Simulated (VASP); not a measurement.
# Si (P6_3/mmc) in VASP: a series of runs, part 2 of 2

VASP 6.6.1.

## 3. Single point, PBE

Contents of INCAR:

```
PREC = Accurate
ENCUT = 520
EDIFF = 1E-7
ISMEAR = 0
SIGMA = 0.05
LREAL = F
LASPH = T
NELM = 100
ALGO = Normal
ISIF = 2
LWAVE = F
LCHARG = T
GGA = PE
LELF = T
LVHAR = T
NBANDS = 16
```

Contents of KPOINTS:

```
regular mesh
0
Gamma
  12 12 6
```

Contents of POSCAR:

```
Si
1.0
    3.7558710575      0.0000000000      0.0000000000
   -1.8779355288      3.2526797491      0.0000000000
    0.0000000000      0.0000000000      6.6914598761
Si
4
Direct
    0.3333333333      0.6666666667      0.0676455848
    0.6666666667      0.3333333333      0.5676455848
    0.3333333333      0.6666666667      0.4323544152
    0.6666666667      0.3333333333      0.9323544152
```

Potentials or basis: VASP PAW PBE potentials, release 64 (Si).

Launch:

```console
cat potpaw_PBE.64/Si/POTCAR > POTCAR
mpirun -np 1 vasp_std > vasp.out
```

OUTCAR:

```text
PREC = Accurate
   ENCUT = 520
   EDIFF = 1E-7
   ISMEAR = 0
   LREAL = F
   LASPH = T
   NELM = 100
   ISIF = 2
   GGA = PE

 ion  position               nearest neighbor table
   1  0.333  0.667  0.068-   4 2.35   4 2.35   4 2.35   3 2.44
   2  0.667  0.333  0.568-   3 2.35   3 2.35   3 2.35   4 2.44
   3  0.333  0.667  0.432-   2 2.35   2 2.35   2 2.35   1 2.44
   4  0.667  0.333  0.932-   1 2.35   1 2.35   1 2.35   2 2.44

  LATTYP: Found a hexagonal cell.
 ALAT       =     3.7558710575
[... 650 lines left out ...]
     15      13.2982      0.00000
     16      13.3088      0.00000

 [... further k-points ...]
[... 5 lines left out ...]
  --------------------------------------------------------------------------------------
  -------------------------------------------------------------------------------------
  Total        1.9795236      1.9795236     -4.2378800     -0.0000000     -0.0000000      0.0000000
  in kB       38.7970235     38.7970235    -83.0589382     -0.0000000     -0.0000000      0.0000000
  external PRESSURE =      -1.8216304 kB  Pullay stress =       0.0000000 kB

 VOLUME and BASIS-vectors are now :
 -----------------------------------------------------------------------------
  energy-cutoff  :      520.00
  volume of cell :       81.75
      direct lattice vectors                 reciprocal lattice vectors
     3.755871057  0.000000000  0.000000000     0.266249822  0.153719406  0.000000000
    -1.877935529  3.252679749  0.000000000     0.000000000  0.307438813  0.000000000
     0.000000000  0.000000000  6.691459876     0.000000000  0.000000000  0.149444220

 POSITION                                       TOTAL-FORCE (eV/Angst)
 -----------------------------------------------------------------------------------
     -0.00000      2.16845      0.45265         0.000000      0.000000     -0.124901
      1.87794      1.08423      3.79838        -0.000000     -0.000000     -0.124901
     -0.00000      2.16845      2.89308         0.000000      0.000000      0.124901
      1.87794      1.08423      6.23881         0.000000      0.000000      0.124901
 -----------------------------------------------------------------------------------
    total drift:                               -0.000000      0.000000     -0.000000

  FREE ENERGIE OF THE ION-ELECTRON SYSTEM (eV)
  ---------------------------------------------------
  free  energy   TOTEN  =       -21.4924468971 eV

  energy  without entropy=      -21.4924465803  energy(sigma->0) =      -21.49244674
```

OSZICAR:

```text
N       E                     dE             d eps       ncg     rms          rms(c)
DAV:   1     0.257270395264E+02    0.25727E+02   -0.59357E+03  2432   0.815E+02
DAV:   2    -0.200095984136E+02   -0.45737E+02   -0.41493E+02  3304   0.120E+02
DAV:   3    -0.218597453266E+02   -0.18501E+01   -0.18327E+01  3336   0.224E+01
DAV:   4    -0.218816667357E+02   -0.21921E-01   -0.21917E-01  2984   0.315E+00
DAV:   5    -0.218820391319E+02   -0.37240E-03   -0.37238E-03  3392   0.390E-01    0.672E+00
DAV:   6    -0.216068209969E+02    0.27522E+00   -0.13048E-01  2952   0.179E+00    0.405E+00
DAV:   7    -0.214901972117E+02    0.11662E+00   -0.26156E-01  3160   0.256E+00    0.309E-01
DAV:   8    -0.214920241765E+02   -0.18270E-02   -0.26048E-02  2856   0.916E-01    0.177E-01
DAV:   9    -0.214922591556E+02   -0.23498E-03   -0.97575E-04  3232   0.188E-01    0.101E-01
DAV:  10    -0.214924275624E+02   -0.16841E-03   -0.29712E-04  2888   0.909E-02    0.288E-02
DAV:  11    -0.214924434032E+02   -0.15841E-04   -0.54620E-05  3264   0.400E-02    0.213E-02
DAV:  12    -0.214924443783E+02   -0.97511E-06   -0.54286E-06  2896   0.128E-02    0.148E-02
DAV:  13    -0.214924467715E+02   -0.23932E-05   -0.41013E-06  2840   0.108E-02    0.134E-03
DAV:  14    -0.214924469474E+02   -0.17589E-06   -0.16254E-07  2856   0.228E-03    0.128E-03
DAV:  15    -0.214924468971E+02    0.50266E-07   -0.23684E-08  1744   0.100E-03
   1 F= -.21492447E+02 E0= -.21492447E+02  d E =-.316850E-06
```

It took 52 s on 1 thread of AMD EPYC 9R45 (Zen 5), shared host; peak memory 0.19 GiB.

Results:

```
Free energy            : -21.4924 eV
Pressure               : -0.2 GPa
Largest force          : 0.125 eV/Å
Band gap on the k mesh : 0.26 eV, indirect (least direct gap 0.94 eV)
```

Forces in eV/Å, atoms in the order of the input:
```
Si   0.000  0.000 -0.125
Si   0.000  0.000 -0.125
Si   0.000  0.000  0.125
Si   0.000  0.000  0.125
```

Levels at points of the mesh, in eV from the valence-band top:
| k point | band 6 | band 7 | band 8 | band 9 | band 10 | band 11 |
| --- | --- | --- | --- | --- | --- | --- |
| (0.00, 0.00, 0.00) | -1.05 | 0.00 | 0.00 | 0.94 | 1.66 | 2.17 |
| (0.50, 0.00, 0.00) | -3.21 | -2.88 | -1.56 | 0.61 | 2.10 | 2.32 |
| (0.00, 0.00, 0.50) | -0.74 | -0.74 | -0.74 | 2.23 | 2.23 | 3.04 |
| (0.50, 0.00, 0.50) | -2.96 | -2.34 | -2.34 | 0.48 | 0.48 | 1.49 |

A k mesh can miss the band edges.

## 4. Single point, PBE

Contents of INCAR:

```
ALGO = Normal ; EDIFF = 1E-6
ENCUT = 520 ; GGA = PE
ISIF = 2 ; ISMEAR = 0
LASPH = True ; LCHARG = True
LELF = True ; LREAL = False
LVHAR = True ; LWAVE = False
NBANDS = 16 ; NELM = 80
PREC = Accurate ; SIGMA = 0.05
```

Contents of KPOINTS:

```
k-points
0
Gamma
  12 12 6
```

Contents of POSCAR:

```
Si
1.0
    3.8182503661      0.0000000000      0.0000000000
   -1.9091251831      3.3067018151      0.0000000000
    0.0000000000      0.0000000000      6.4746071459
Si
4
Direct
    0.3333333333      0.6666666667      0.0582185610
    0.6666666667      0.3333333333      0.5582185610
    0.3333333333      0.6666666667      0.4417814390
    0.6666666667      0.3333333333      0.9417814390
```

Potentials or basis: VASP PAW PBE potentials, release 64 (Si).

Launch:

```console
cat potpaw_PBE.64/Si/POTCAR > POTCAR
mpirun -np 1 vasp_std > vasp.out
```

OUTCAR:

```text
EDIFF = 1E-6
   ENCUT = 520
   GGA = PE
   ISIF = 2
   ISMEAR = 0
   LASPH = True
   LREAL = False
   NELM = 80
   PREC = Accurate

 ion  position               nearest neighbor table
   1  0.333  0.667  0.058-   4 2.33   4 2.33   4 2.33   3 2.48
   2  0.667  0.333  0.558-   3 2.33   3 2.33   3 2.33   4 2.48
   3  0.333  0.667  0.442-   2 2.33   2 2.33   2 2.33   1 2.48
   4  0.667  0.333  0.942-   1 2.33   1 2.33   1 2.33   2 2.48

  LATTYP: Found a hexagonal cell.
[... 650 lines left out ...]
     15      13.0200      0.00000
     16      13.0861      0.00000

 [... further k-points ...]
[... 5 lines left out ...]
  --------------------------------------------------------------------------------------
  -------------------------------------------------------------------------------------
  Total        1.6310766      1.6310766     -2.5402994     -0.0000000      0.0000000      0.0000000
  in kB       31.9677514     31.9677514    -49.7877644     -0.0000000      0.0000000      0.0000000
  external PRESSURE =       4.7159128 kB  Pullay stress =       0.0000000 kB

 VOLUME and BASIS-vectors are now :
 -----------------------------------------------------------------------------
  energy-cutoff  :      520.00
  volume of cell :       81.75
      direct lattice vectors                 reciprocal lattice vectors
     3.818250366  0.000000000  0.000000000     0.261900060  0.151208070  0.000000000
    -1.909125183  3.306701815  0.000000000     0.000000000  0.302416140  0.000000000
     0.000000000  0.000000000  6.474607146     0.000000000  0.000000000  0.154449525

 POSITION                                       TOTAL-FORCE (eV/Angst)
 -----------------------------------------------------------------------------------
     -0.00000      2.20447      0.37694         0.000000     -0.000000      0.890478
      1.90913      1.10223      3.61425        -0.000000     -0.000000      0.890478
     -0.00000      2.20447      2.86036         0.000000      0.000000     -0.890478
      1.90913      1.10223      6.09766        -0.000000      0.000000     -0.890478
 -----------------------------------------------------------------------------------
    total drift:                               -0.000000      0.000000     -0.000000

  FREE ENERGIE OF THE ION-ELECTRON SYSTEM (eV)
  ---------------------------------------------------
  free  energy   TOTEN  =       -21.5617135542 eV

  energy  without entropy=      -21.5617135542  energy(sigma->0) =      -21.56171355
```

Run time: 37 s. Hardware: 1 thread of AMD EPYC 9R45 (Zen 5), shared host; peak memory 0.18 GiB.

What came out:

| Item | Value |
| --- | --- |
| Free energy | -21.5617 eV |
| Pressure | 0.5 GPa |
| Largest force | 0.890 eV/Å |
| Band gap on the k mesh | 0.52 eV, indirect (least direct gap 1.22 eV) |

Forces in eV/Å, atoms in the order of the input:
```
Si   0.000  0.000  0.890
Si   0.000  0.000  0.890
Si   0.000  0.000 -0.890
Si   0.000  0.000 -0.890
```

Stress tensor (GPa, compression positive):
```
 3.20  0.00  0.00
 0.00  3.20  0.00
 0.00  0.00 -4.98
```

Levels at points of the mesh, in eV from the valence-band top:
```
           k point  band 5  band 6  band 7  band 8  band 9  band 10  band 11  band 12
(0.00, 0.00, 0.00)   -1.40   -0.13   -0.13    0.00    1.22     1.78     2.24     2.24
(0.50, 0.00, 0.00)   -4.34   -2.94   -2.66   -1.58    0.52     2.25     3.26     3.53
(0.00, 0.00, 0.50)   -0.88   -0.88   -0.88   -0.88    1.92     1.92     3.06     3.06
(0.50, 0.00, 0.50)   -2.38   -2.38   -2.29   -2.29    0.98     0.98     1.56     1.56
```

A k mesh can miss the band edges.

## 5. The runs side by side

| cell | gap on the mesh (eV) | pressure (GPa) | largest force (eV/Å) |
| --- | --- | --- | --- |
| shift of Si1 along [0 0 1], its symmetry partners moved alike: +0.090 Å in the relaxed cell; c/a of the conventional cell at fixed volume 1.6097 | none | 2.0 | 3.41 |
| shift of Si1 along [0 0 1], its symmetry partners moved alike: +0.030 Å in the relaxed cell; c/a of the conventional cell at fixed volume 1.7816 | 0.26 | -0.2 | 0.12 |
| shift of Si1 along [0 0 1], its symmetry partners moved alike: -0.030 Å in the relaxed cell; c/a of the conventional cell at fixed volume 1.6957 | 0.52 | 0.5 | 0.89 |

Alike in all rows: task single point; level PBE; potentials or basis VASP PAW PBE potentials, release 64 (Si); no spin polarisation; k mesh 12 × 12 × 6; cutoff (eV) 520; smearing gaussian 0.05 eV.

Caveats: forces of over 1 eV/Å show positions far from the minimum, so gaps and moduli don't describe the material at rest (some runs).

Total energies depend on the potentials used, so only differences within one code and one set of settings carry meaning.
